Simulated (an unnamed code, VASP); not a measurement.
# Cross-check of Ni3Sn4 between VASP and the unnamed code

One calculation is typed for both programs; each brings its own data sets. How far apart do they land? The cell is taken from a series of runs on this material, whose earlier steps may have relaxed, scaled, displaced or heated it; both programs get it as it stands.

Main program and level: unnamed code; plane waves, with VASP 6.6.1 beside it; BLYP with D3(BJ).

## (1) The starting structure

The structure is monoclinic, space group C2/m (No. 12). Conventional cell: a = 12.214 Å, b = 4.060 Å, c = 5.219 Å, α = 90.00°, β = 105.00°, γ = 90.00°. Ni has 6 Sn at 2.54 to 2.61 Å and 2 Ni at 2.75 Å nearest. Ni has 3 Ni at 2.65 to 2.75 Å and 7 Sn at 2.65 to 2.77 Å nearest. Nearest to Sn lie 5 Ni at 2.54 to 2.68 Å. Sn has 5 Ni at 2.61 to 2.77 Å nearest. Farther neighbours are not listed.

## (2) VASP: relaxation of cell and atoms, BLYP with D3(BJ)

The relaxed volume is the usual yardstick between codes: in a stiff, nearly cubic crystal its relative difference is about their pressure difference at one cell divided by the bulk modulus.

Lines of VASP's logs that name or quote its potential files are left out.

Input file INCAR:

```
SYSTEM = Ni3Sn4
PREC = Accurate
ENCUT = 600
EDIFF = 1E-07
NELM = 120
ISMEAR = 0
SIGMA = 0.1
LREAL = .FALSE.
ALGO = Normal
GGA = B5
ALDAX = 1
AGGAX = 1
AGGAC = 1
ALDAC = 0
IVDW = 12
VDW_S6 = 1
VDW_S8 = 2.6996
VDW_A1 = 0.4298
VDW_A2 = 4.2359
NBANDS = 53
LASPH = .TRUE.
LORBIT = 11
LWAVE = .FALSE.
LCHARG = .FALSE.
ISIF = 3
IBRION = 2
NSW = 80
EDIFFG = -0.005
GGA_COMPAT = .FALSE.
NELMIN = 4
KPAR = 2
```

Input file POSCAR:

```
Ni3Sn4
1.0
    6.1070000000     -2.0300000000      0.0000000000
    6.1070000000      2.0300000000      0.0000000000
   -1.3507770000      0.0000000000      5.0411670000
Ni Sn
3 4
Direct
    0.0000000000      0.0000000000      0.0000000000
    0.2146999941      0.2146999941      0.3368999678
    0.7853000059      0.7853000059      0.6631000322
    0.1717999975      0.1717999975      0.8123000091
    0.8282000025      0.8282000025      0.1876999909
    0.4285999939      0.4285999939      0.6863999943
    0.5714000061      0.5714000061      0.3136000057
```

Input file KPOINTS:

```
Automatic mesh
0
Gamma
8 8 6
0 0 0
```

PAW data sets: Ni and Sn_d (PBE family, release 64).

Command:

```
$ mpirun -np 2 vasp_std
```

Numbers of over 12 decimals in the logs are rounded to 6 here.

The program printed:

```text
[banner, memory and clock lines left out]
running    2 mpi-ranks, on    1 nodes
 distrk:  each k-point on    1 cores,    2 groups
 distr:  one band on    1 cores,    1 groups

 POSCAR found type information on POSCAR NiSn
 POSCAR found :  2 types and       7 ions
|                                                                             |
|               ----> ADVICE to this user running VASP <----                  |
|                                                                             |
|     You enforced a specific xc type in the INCAR file but a different       |
|     [... a line on the potential file left out ...]
|     I HOPE YOU KNOW WHAT YOU ARE DOING!                                     |
|                                                                             |

 LDA part: xc-table for (Slater(with rela. corr.)+VWN5), standard interpolation
 POSCAR, INCAR and KPOINTS ok, starting setup
 FFT: planning ... GRIDC
 FFT: planning ... GRID_SOFT
 FFT: planning ... GRID
 WAVECAR not read
 entering main loop
       N       E                     dE             d eps       ncg     rms          rms(c)
DAV:   1     0.971075903459E+03    0.97108E+03   -0.43080E+04 12217   0.291E+03
DAV:   2     0.140501897314E+03   -0.83057E+03   -0.81028E+03 12084   0.723E+02
DAV:   3    -0.183457442470E+02   -0.15885E+03   -0.15471E+03 12259   0.259E+02
DAV:   4    -0.284623686819E+02   -0.10117E+02   -0.99733E+01 13774   0.698E+01
DAV:   5    -0.287601549626E+02   -0.29779E+00   -0.29744E+00 15699   0.115E+01    0.144E+01
DAV:   6    -0.321191033881E+02   -0.33589E+01   -0.35427E+01 14044   0.595E+01    0.194E+01
DAV:   7    -0.268234900880E+02    0.52956E+01   -0.13470E+01 13546   0.434E+01    0.307E+00
DAV:   8    -0.268790478455E+02   -0.55558E-01   -0.19025E+00 15525   0.987E+00    0.357E+00
DAV:   9    -0.268584176007E+02    0.20630E-01   -0.75211E-01 13874   0.127E+01    0.308E+00
DAV:  10    -0.267729772225E+02    0.85440E-01   -0.28752E-01 13357   0.868E+00    0.364E-01
DAV:  11    -0.267756669110E+02   -0.26897E-02   -0.43534E-02 13496   0.139E+00    0.257E-01
DAV:  12    -0.267763815842E+02   -0.71467E-03   -0.98475E-03 14699   0.115E+00    0.297E-01
DAV:  13    -0.267755614298E+02    0.82015E-03   -0.36696E-03 14171   0.862E-01    0.653E-02
DAV:  14    -0.267755887007E+02   -0.27271E-04   -0.39395E-04 14999   0.220E-01    0.342E-02
DAV:  15    -0.267755814291E+02    0.72715E-05   -0.54999E-05 15827   0.830E-02    0.864E-03
DAV:  16    -0.267755826990E+02   -0.12699E-05   -0.88601E-06 13932   0.237E-02    0.455E-03
DAV:  17    -0.267755820374E+02    0.66165E-06   -0.86523E-07 12532   0.104E-02    0.205E-03
DAV:  18    -0.267755818144E+02    0.22297E-06   -0.30206E-07  9939   0.596E-03    0.429E-04
DAV:  19    -0.267755818307E+02   -0.16333E-07   -0.36967E-08  6787   0.219E-03
   1 F= -.34132682E+02 E0= -.34126633E+02  d E =-.341327E+02
[... from here on, the cycles between the ionic steps are left out ...]
   2 F= -.34137633E+02 E0= -.34131584E+02  d E =-.495148E-02
   6 F= -.34140664E+02 E0= -.34134630E+02  d E =-.515887E-03
   7 F= -.34140684E+02 E0= -.34134647E+02  d E =-.536106E-03
   8 F= -.34140808E+02 E0= -.34134794E+02  d E =-.124082E-03
   9 F= -.34140924E+02 E0= -.34134943E+02  d E =-.240412E-03
  10 F= -.34140854E+02 E0= -.34134935E+02  d E =-.170174E-03
  11 F= -.34140942E+02 E0= -.34134980E+02  d E =-.258539E-03
  12 F= -.34141020E+02 E0= -.34135077E+02  d E =-.774978E-04
  13 F= -.34141025E+02 E0= -.34135092E+02  d E =-.824907E-04
 curvature:  -1.50 expect dE=-0.150E-03 dE for cont linesearch -0.214E-05
 trial: gam= 0.96750 g(F)=  0.931E-05 g(S)=  0.904E-04 ort =-0.196E-04 (trialstep = 0.913E+00)
 search vector abs. value=  0.315E-03
 bond charge predicted
       N       E                     dE             d eps       ncg     rms          rms(c)
DAV:   1    -0.268159251462E+02   -0.19891E-02   -0.50680E-02 12840   0.106E+00    0.127E-01
DAV:   2    -0.268159517365E+02   -0.26590E-04   -0.23175E-03 17035   0.579E-01    0.133E-01
DAV:   3    -0.268157738984E+02    0.17784E-03   -0.10092E-03 13694   0.424E-01    0.772E-02
DAV:   4    -0.268157859890E+02   -0.12091E-04   -0.57154E-04 16710   0.432E-01    0.101E-01
DAV:   5    -0.268156766754E+02    0.10931E-03   -0.26925E-04 15856   0.299E-01    0.867E-03
DAV:   6    -0.268156788354E+02   -0.21600E-05   -0.43105E-05 12909   0.449E-02    0.582E-03
DAV:   7    -0.268156783758E+02    0.45966E-06   -0.28790E-06 14786   0.190E-02    0.284E-03
DAV:   8    -0.268156783449E+02    0.30866E-07   -0.34412E-07  9973   0.752E-03
  14 F= -.34141065E+02 E0= -.34135135E+02  d E =-.403954E-04
 trial-energy change:   -0.000040  1 .order   -0.000040   -0.000074   -0.000006
 step:   0.9821(harm=  0.9871)  dis= 0.00208  next Energy=   -34.141066 (dE=-0.406E-04)
 reached required accuracy - stopping structural energy minimisation
```

Parts of OUTCAR (step 2):

```text
ion  position               nearest neighbor table
   1  0.000  0.000  0.000-   4 2.54   5 2.54   7 2.61   7 2.61   6 2.61   6 2.61   2 2.75   3 2.75

  LATTYP: Found a base centered monoclinic cell.
 ALAT       =    12.2140000000
 B/A-ratio  =     0.3324054364
 C/A-ratio  =     0.4272965624
 COS(beta)  =    -0.2588191119

 Subroutine GETGRP returns: Found  4 space group operations
 (whereof  4 operations were pure point group operations)

The static configuration has the point symmetry C_2h.

 Found    114 irreducible k-points:

   k-points           NKPTS =    114   k-points in BZ     NKDIM =    114   number of bands    NBANDS=     53

   dimension x,y,z NGX =    54 NGY =   54 NGZ =   42
   dimension x,y,z NGXF=   108 NGYF=  108 NGZF=   84

   ENCUT  =  600.0 eV  44.10 Ry    6.64 a.u.  12.85 12.85 10.42*2*pi/ulx,y,z

   NELECT =      86.0000    total number of electrons

 k-points in reciprocal lattice and weights: Automatic mesh
   0.00000000  0.00000000  0.00000000       0.003
   0.12500000  0.00000000  0.00000000       0.010
   0.25000000  0.00000000  0.00000000       0.010
   0.37500000  0.00000000  0.00000000       0.010
   0.50000000  0.00000000  0.00000000       0.005
   0.12500000  0.12500000  0.00000000       0.005
   0.25000000  0.12500000  0.00000000       0.010
   0.37500000  0.12500000  0.00000000       0.010
   0.50000000  0.12500000  0.00000000       0.010
[...]
-0.37500000  0.37500000  0.50000000       0.005
   0.50000000  0.50000000  0.50000000       0.003

 Edisp (eV)   -7.32709

 average (electrostatic) potential at core
       1 -81.1981       2 -81.1243       3 -81.1243       4 -97.0369       5 -97.0369
       6 -97.0287       7 -97.0287

 E-fermi :  10.1875

 k-point     1 :       0.0000    0.0000    0.0000
  band No.  band energies     occupation
    ...
     39       8.8196      2.00000
     40       8.8933      2.00000
     41       9.3521      2.00000
     42       9.8649      1.99999
     43      10.0631      1.92145
     44      10.7679      0.00000
     45      10.9267      0.00000
     46      12.0040      0.00000
     47      14.3686      0.00000
     48      14.4997      0.00000
    ...

 k-point     2 :       0.1250    0.0000    0.0000
  band No.  band energies     occupation
    ...
     40       8.8555      2.00000
     41       9.2891      2.00000
     42       9.5523      2.00000
     43       9.7200      2.00000
     44      10.0869      1.84510
     45      11.7772      0.00000
     46      12.7813      0.00000
     47      13.6072      0.00000
     48      13.8931      0.00000
     49      14.6027      0.00000
    ...

 k-point     3 :       0.2500    0.0000    0.0000
  band No.  band energies     occupation
    ...
     40       8.8549      2.00000
     41       9.0803      2.00000
     42       9.2394      2.00000
     43       9.4516      2.00000
     44      10.0495      1.94896
     45      11.5884      0.00000
     46      11.8063      0.00000
     47      12.8077      0.00000
     48      13.6492      0.00000
     49      14.5997      0.00000
    ...

 Edisp (eV)   -7.32539

  Total       0.01928     0.01291     0.01565     0.00000     0.00000    -0.00072
  in kB       0.24579     0.16468     0.19960     0.00000     0.00000    -0.00919
  external pressure =        0.20 kB  Pullay stress =        0.00 kB

  energy-cutoff  :      600.00
  volume of cell :      125.65
      direct lattice vectors                 reciprocal lattice vectors
     6.124405516 -2.023087418  0.022928124     0.081560059 -0.247147007  0.021507450
     6.124405516  2.023087418  0.022928124     0.081560059  0.247147007  0.021507450
    -1.335735500  0.000000000  5.065345595    -0.000738358  0.000000000  0.197225190

 POSITION                                       TOTAL-FORCE (eV/Angst)
 -----------------------------------------------------------------------------------
     10.91308      0.00000      5.11120         0.000000      0.000000     -0.000000
      2.20673      0.00000      1.70092        -0.000315      0.000000      0.001931
      8.70635      0.00000      3.41028         0.000315      0.000000     -0.001931
      1.01628      0.00000      4.12199         0.000805      0.000000      0.002771
      9.89680      0.00000      0.98921        -0.000805      0.000000     -0.002771
      4.33874      0.00000      3.49493        -0.000808      0.000000     -0.003524
      6.57434      0.00000      1.61627         0.000808      0.000000      0.003524
 -----------------------------------------------------------------------------------
    total drift:                                0.000000     -0.000000     -0.000000

  FREE ENERGIE OF THE ION-ELECTRON SYSTEM (eV)
  ---------------------------------------------------
  free  energy   TOTEN  =       -34.1410652965 eV

  energy  without entropy=      -34.1292039335  energy(sigma->0) =      -34.13513462

 reached required accuracy - stopping structural energy minimisation

 total charge
# of ion       s       p       d       tot
------------------------------------------
    1        0.451   0.458   8.499   9.408
    2        0.425   0.436   8.502   9.363
    3        0.425   0.436   8.502   9.363
    4        1.179   1.161  10.036  12.377
    5        1.179   1.161  10.036  12.377
    6        1.179   1.150  10.034  12.362
    7        1.179   1.150  10.034  12.362
--------------------------------------------------
tot          6.018   5.952  65.643  77.613

[... 3 further parts left out ...]
```

This run has no spin polarisation, so a moment on Ni, if there is one, isn't seen. Dispersion corrections of this kind ignore metallic screening and tend to overbind metals. The run keeps the 4 symmetry operations of its start, so it cannot find a distortion of lower symmetry.

[end of part 1 of 2]

[Lines on the potential files, build, host, timing and source positions are cut from VASP's logs without a mark.]

[Logs are printed without paths, hosts, clocks, repeated set-up lines and the standing remarks that a program may print on its own settings, such as how far it seeks lower states.]

[Hosts, paths, dates, database ids (printed as entryN), source tags and the programs' standing remarks are cut or masked in the printed files.]

[VASP runs that did not converge can be left out without a line of their own.]
